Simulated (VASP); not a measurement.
CuPd (Skaergaardite), 2 atoms in the cell. The typed cell holds 2 atoms: a = 2.988 Å, b = 2.988 Å, c = 2.988 Å, α = 90.00°, β = 90.00°, γ = 90.00°.  The cell isn't the ideal one: atoms moved at random, drawn with an rms of 0.05 Å.

* Program: VASP 6.6.1
* Task: single point
* Functional: PBE
* Potentials or basis: VASP PAW PBE potentials, release 64 (Pd, Cu)
* Cutoff: 520 eV
* k mesh: 9 × 9 × 9
* Occupations: fermi-dirac, width 0.05 eV
* Spin: no spin polarisation
* Further INCAR settings: ALGO = Normal; EDIFF = 1e-07; NBANDS = 18

Potentials or basis: VASP PAW PBE potentials, release 64 (Pd, Cu).

Run with:

```console
$ cat potpaw_PBE.64/Pd/POTCAR potpaw_PBE.64/Cu/POTCAR > POTCAR
$ mpirun -np 1 vasp_std > vasp.out
```

Hardware: 1 thread of Intel(R) Xeon(R) Platinum 8488C (Sapphire Rapids), with other jobs on the host.

Problem. Estimate the wall time of this run.

Solution. Run time: 80 s on 1 thread of Intel(R) Xeon(R) Platinum 8488C (Sapphire Rapids), with other jobs on the host, peak memory 0.29 GiB. Counts: scf iterations 15, k points 365.
